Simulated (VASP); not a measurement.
Input of a VASP 6.6.1 run:

The input INCAR:

```
  PREC = Accurate
  ENCUT = 520
  EDIFF = 1E-6
  ISMEAR = 0
  SIGMA = 0.02
  LREAL = F
  LASPH = T
  NELM = 100
  ALGO = Fast
  ISIF = 2
  LWAVE = F
  LCHARG = F
  GGA = PE
  NBANDS = 46
```

The input KPOINTS:

```
regular mesh
0
Gamma
  6 6 6
```

Contents of POSCAR:

```
Zn3CdS4
1.0
    5.5631914295      0.0000000000      0.0000000000
    0.0000000000      5.5631914295      0.0000000000
    0.0000000000      0.0000000000      5.5631914295
Zn Cd S
3 1 4
Direct
    0.0000000000      0.5000000000      0.5000000000
    0.5000000000      0.0000000000      0.5000000000
    0.5000000000      0.5000000000      0.0000000000
    0.0000000000      0.0000000000      0.0000000000
    0.2621120874      0.2621120874      0.2621120874
    0.7378879126      0.7378879126      0.2621120874
    0.2621120874      0.7378879126      0.7378879126
    0.7378879126      0.2621120874      0.7378879126
```

Potentials or basis: VASP PAW PBE potentials, release 64 (Zn, Cd, S).

The run is started by

```sh
$ cat potpaw_PBE.64/Zn/POTCAR potpaw_PBE.64/Cd/POTCAR potpaw_PBE.64/S/POTCAR > POTCAR
$ mpirun -np 1 vasp_std > vasp.out
```

Task: Predict the pressure.

Result: 0.2 GPa.

Task: Predict the largest force.

Result: 0.030 eV/Å.

Forces in eV/Å, atoms in the order of the input:
```
Zn   0.000  0.000  0.000
Zn   0.000  0.000  0.000
Zn   0.000  0.000  0.000
Cd   0.000  0.000  0.000
S    0.017  0.017  0.017
S   -0.017 -0.017  0.017
S    0.017 -0.017 -0.017
S   -0.017  0.017 -0.017
```

Cost: the PBE single point behind this (8 atoms in its input) needed 90 s of wall time on one MPI rank of Intel Xeon 6975P-C (Granite Rapids). The host was shared with other jobs.
